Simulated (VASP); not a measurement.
# In4Te3 (P-43m) in VASP: relaxation of cell and atoms with PBE

Aim: the relaxation of cell and atoms of In4Te3 with PBE.

Everything below comes from runs of VASP 6.6.1. Logs are shortened: lines on timing, memory, paths and dates and some standing lists are left out, and cuts for length are marked.

**1. The cell of the first run**

The structure is cubic, space group P-43m (No. 215). The conventional cell has a = 6.248 Å, b = 6.248 Å, c = 6.248 Å, α = 90.00°, β = 90.00°, γ = 90.00°. In (site symmetry 3m) has 3 Te at 2.98 Å and 3 In at 3.36 Å within 3.9 Å. Te (site symmetry -42m) has 4 In at 2.98 Å within 3.9 Å.

The cell was generated, and may not be a known phase.

**2. Relaxation of cell and atoms, PBE**

Input file INCAR:

```
PREC     = Accurate       # precision mode
ENCUT    = 500            # plane-wave cutoff, eV
EDIFF    = 1E-7           # SCF threshold, eV
ISMEAR   = 0              # smearing method
SIGMA    = 0.1            # smearing width, eV
LREAL    = False          # projectors in reciprocal space
LASPH    = True           # aspherical terms in the spheres
NELM     = 120            # most SCF steps
ALGO     = Normal         # electronic algorithm
ISIF     = 3              # what is computed and relaxed
LWAVE    = False          # write WAVECAR
LCHARG   = False          # write CHGCAR
GGA      = PE             # functional
IBRION   = 2              # ionic algorithm
NSW      = 100            # ionic steps
EDIFFG   = -0.01          # ionic threshold
GGA_COMPAT= False        
NELMIN   = 4
```

Input file KPOINTS:

```
regular mesh
0
Gamma
  6 6 6
```

Input file POSCAR:

```
In4Te3
1.0
    6.2483421899      0.0000000000      0.0000000000
    0.0000000000      6.2483421899      0.0000000000
    0.0000000000      0.0000000000      6.2483421899
In Te
4 3
Direct
    0.6902117080      0.6902117080      0.6902117080
    0.3097882920      0.3097882920      0.6902117080
    0.3097882920      0.6902117080      0.3097882920
    0.6902117080      0.3097882920      0.3097882920
    0.0000000000      0.0000000000      0.5000000000
    0.5000000000      0.0000000000      0.0000000000
    0.0000000000      0.5000000000      0.0000000000
```

Potentials or basis: VASP PAW PBE potentials, release 64 (In_d, Te).

The run is started by

```sh
$ cat potpaw_PBE.64/In_d/POTCAR potpaw_PBE.64/Te/POTCAR > POTCAR
$ mpirun -np 1 vasp_std > vasp.out
```

OUTCAR:

```text
PREC = Accurate
   ENCUT = 500
   EDIFF = 1E-7
   ISMEAR = 0
   LREAL = False
   LASPH = True
   NELM = 120
   ISIF = 3
   GGA = PE
   IBRION = 2
   NSW = 100
   EDIFFG = -0.01
   NELMIN = 4

 ion  position               nearest neighbor table
   1  0.690  0.690  0.690-   6 2.98   7 2.98   5 2.98   2 3.36   3 3.36   4 3.36
   2  0.310  0.310  0.690-   6 2.98   7 2.98   5 2.98   1 3.36   3 3.36   4 3.36
   3  0.310  0.690  0.310-   6 2.98   7 2.98   5 2.98   1 3.36   2 3.36   4 3.36
   4  0.690  0.310  0.310-   6 2.98   7 2.98   5 2.98   1 3.36   2 3.36   3 3.36
   5  0.000  0.000  0.500-   1 2.98   2 2.98   3 2.98   4 2.98
   6  0.500  0.000  0.000-   1 2.98   2 2.98   3 2.98   4 2.98
   7  0.000  0.500  0.000-   1 2.98   2 2.98   3 2.98   4 2.98

  LATTYP: Found a simple cubic cell.
 ALAT       =     6.2483421899

  Lattice vectors:

 A1 = (   6.2483421899,   0.0000000000,   0.0000000000)
 A2 = (   0.0000000000,   6.2483421899,   0.0000000000)
 A3 = (   0.0000000000,   0.0000000000,   6.2483421899)

Analysis of symmetry for initial positions (statically):
=====================================================================
 Subroutine PRICEL returns:
 Original cell was already a primitive cell.

 Routine SETGRP: Setting up the symmetry group for a
 simple cubic supercell.

 Subroutine GETGRP returns: Found 24 space group operations
 (whereof 24 operations were pure point group operations)
 out of a pool of 48 trial point group operations.

The static configuration has the point symmetry T_d .

Analysis of symmetry for dynamics (positions and initial velocities):
=====================================================================
 Subroutine PRICEL returns:
 Original cell was already a primitive cell.

 Routine SETGRP: Setting up the symmetry group for a
 simple cubic supercell.

 Subroutine GETGRP returns: Found 24 space group operations
 (whereof 24 operations were pure point group operations)
 out of a pool of 48 trial point group operations.

The dynamic configuration has the point symmetry T_d .

 Subroutine INISYM returns: Found 24 space group operations
 (whereof 24 operations are pure point group operations),
 and found     1 'primitive' translations

[... 163 lines left out ...]
  energy-cutoff  :      500.00
  volume of cell :      243.95
      direct lattice vectors                 reciprocal lattice vectors
     6.248342190  0.000000000  0.000000000     0.160042451  0.000000000  0.000000000
     0.000000000  6.248342190  0.000000000     0.000000000  0.160042451  0.000000000
     0.000000000  0.000000000  6.248342190     0.000000000  0.000000000  0.160042451

 POSITION                                       TOTAL-FORCE (eV/Angst)
 -----------------------------------------------------------------------------------
      4.31268      4.31268      4.31268        -0.032852     -0.032852     -0.032852
      1.93566      1.93566      4.31268         0.032852      0.032852     -0.032852
      1.93566      4.31268      1.93566         0.032852     -0.032852      0.032852
      4.31268      1.93566      1.93566        -0.032852      0.032852      0.032852
      0.00000      0.00000      3.12417         0.000000     -0.000000     -0.000000
      3.12417      0.00000      0.00000         0.000000     -0.000000     -0.000000
      0.00000      3.12417      0.00000         0.000000     -0.000000     -0.000000
 -----------------------------------------------------------------------------------
    total drift:                               -0.000000     -0.000000     -0.000000

  FREE ENERGIE OF THE ION-ELECTRON SYSTEM (eV)
  ---------------------------------------------------
  free  energy   TOTEN  =       -20.7522259759 eV

  energy  without entropy=      -20.7241893119  energy(sigma->0) =      -20.73820764

--------------------------------------- Ionic step        2  -------------------------------------------

 number of electron      69.9999998 magnetization

 Free energy of the ion-electron system (eV)
  ---------------------------------------------------
  ext. energy  EPLUGINS =         0.00000000
  ---------------------------------------------------
  free energy    TOTEN  =       -20.75460686 eV

  energy without entropy =      -20.72605686  energy(sigma->0) =      -20.74033186

 E-fermi :   4.7427     XC(G=0):  -8.7248

 val. band max:        4.7095107762   @ k =   0.1667   0.1667   0.0000
 cond. band min:       4.7895730955   @ k =   0.5000   0.3333   0.1667
 fundamental gap:      0.0800623194
 Fermi energy:         4.7427000166

 k-point     1 :       0.0000    0.0000    0.0000
  band No.  band energies     occupation
      1      -9.8387      2.00000
      2      -9.8387      2.00000
      3      -9.7532      2.00000
      4      -9.7365      2.00000
      5      -9.7365      2.00000
      6      -9.7365      2.00000
[... 889 lines left out ...]
     41       7.5117      0.00000
     42       7.5784      0.00000

------------------------ aborting loop because EDIFF is reached ----------------------------------------

  FORCE on cell =-STRESS in cart. coord.  units (eV):
  Direction    XX          YY          ZZ          XY          YZ          ZX
  --------------------------------------------------------------------------------------
  -------------------------------------------------------------------------------------
  Total       -0.0183859     -0.0183859     -0.0183859      0.0000000      0.0000000      0.0000000
  in kB       -0.1196205     -0.1196205     -0.1196205      0.0000000      0.0000000      0.0000000
  external PRESSURE =      -0.1196205 kB  Pullay stress =       0.0000000 kB

 VOLUME and BASIS-vectors are now :
 -----------------------------------------------------------------------------
  energy-cutoff  :      500.00
  volume of cell :      246.26
      direct lattice vectors                 reciprocal lattice vectors
     6.268009744  0.000000000  0.000000000     0.159540275 -0.000000000 -0.000000000
     0.000000000  6.268009744 -0.000000000    -0.000000000  0.159540275  0.000000000
     0.000000000 -0.000000000  6.268009744    -0.000000000  0.000000000  0.159540275

 POSITION                                       TOTAL-FORCE (eV/Angst)
 -----------------------------------------------------------------------------------
      4.32466      4.32466      4.32466        -0.003170     -0.003170     -0.003170
      1.94335      1.94335      4.32466         0.003170      0.003170     -0.003170
      1.94335      4.32466      1.94335         0.003170     -0.003170      0.003170
      4.32466      1.94335      1.94335        -0.003170      0.003170      0.003170
      0.00000      6.26801      3.13400         0.000000     -0.000000     -0.000000
      3.13400      6.26801      6.26801        -0.000000     -0.000000     -0.000000
      0.00000      3.13400      6.26801         0.000000     -0.000000     -0.000000
 -----------------------------------------------------------------------------------
    total drift:                                0.000000      0.000000     -0.000000

  FREE ENERGIE OF THE ION-ELECTRON SYSTEM (eV)
  ---------------------------------------------------
  free  energy   TOTEN  =       -20.7546068571 eV

  energy  without entropy=      -20.7260568620  energy(sigma->0) =      -20.74033186

 reached required accuracy - stopping structural energy minimisation
```

OSZICAR:

```text
N       E                     dE             d eps       ncg     rms          rms(c)
[... 21 lines left out ...]
DAV:   2    -0.207627084278E+02    0.48336E-01   -0.13685E-01  2078   0.424E+00    0.564E-01
DAV:   3    -0.207551138995E+02    0.75945E-02   -0.27050E-02  2238   0.176E+00    0.216E-01
DAV:   4    -0.207547638623E+02    0.35004E-03   -0.13021E-03  2040   0.224E-01    0.123E-01
DAV:   5    -0.207546372533E+02    0.12661E-03   -0.19707E-04  2232   0.126E-01    0.882E-02
DAV:   6    -0.207546094690E+02    0.27784E-04   -0.43900E-05  1836   0.374E-02    0.214E-02
DAV:   7    -0.207546056936E+02    0.37754E-05   -0.62271E-06  2218   0.232E-02    0.697E-03
DAV:   8    -0.207546067579E+02   -0.10643E-05   -0.81903E-07  1492   0.439E-03    0.362E-03
DAV:   9    -0.207546068571E+02   -0.99198E-07   -0.92712E-08   952   0.258E-03
   2 F= -.20754607E+02 E0= -.20740332E+02  d E =-.238088E-02
```

Run time: 11 min. Hardware: 1 thread of Oxide Virtual Turin-like, shared host; peak memory 0.39 GiB.

What came out:

* Free energy: -20.7546 eV
* Relaxed volume: 35.18 Å³/atom
* Relaxed cell: a = 6.268 Å, b = 6.268 Å, c = 6.268 Å, α = 90.00°, β = 90.00°, γ = 90.00°
* Space group after relaxing (to 0.1 Å): P-43m (No. 215)
* Energy gained by relaxing: 0.3 meV/atom
* Ionic steps: 2
* Pressure after relaxing: 0.0 GPa
* Largest force after relaxing: 0.005 eV/Å
* Band gap on the k mesh: zero (bands 35 and 36 overlap by 0.78 eV)

Forces in eV/Å, atoms in the order of the input:
```
In  -0.003 -0.003 -0.003
In   0.003  0.003 -0.003
In   0.003 -0.003  0.003
In  -0.003  0.003  0.003
Te   0.000  0.000  0.000
Te   0.000  0.000  0.000
Te   0.000  0.000  0.000
```

Step by step:
```csv
step,energy change (eV),largest force (eV/Å),pressure (GPa),volume (Å³)
1,0.0000,0.0569,0.30,243.95
2,-0.0024,0.0055,-0.01,246.26
```

Final structure:
```yaml
crystal:
  lattice:
    - [6.26801, 0.00000, 0.00000]
    - [0.00000, 6.26801, 0.00000]
    - [0.00000, 0.00000, 6.26801]
  atoms:
    - { symbol: In, position: [0.68996, 0.68996, 0.68996] }
    - { symbol: In, position: [0.31004, 0.31004, 0.68996] }
    - { symbol: In, position: [0.31004, 0.68996, 0.31004] }
    - { symbol: In, position: [0.68996, 0.31004, 0.31004] }
    - { symbol: Te, position: [0.00000, 0.00000, 0.50000] }
    - { symbol: Te, position: [0.50000, 0.00000, 0.00000] }
    - { symbol: Te, position: [0.00000, 0.50000, 0.00000] }
```

Caveat: spin-orbit coupling is left out, which moves the levels of the heavy elements.

The gap in the log of VASP goes by the Fermi energy; the results here count the filled bands.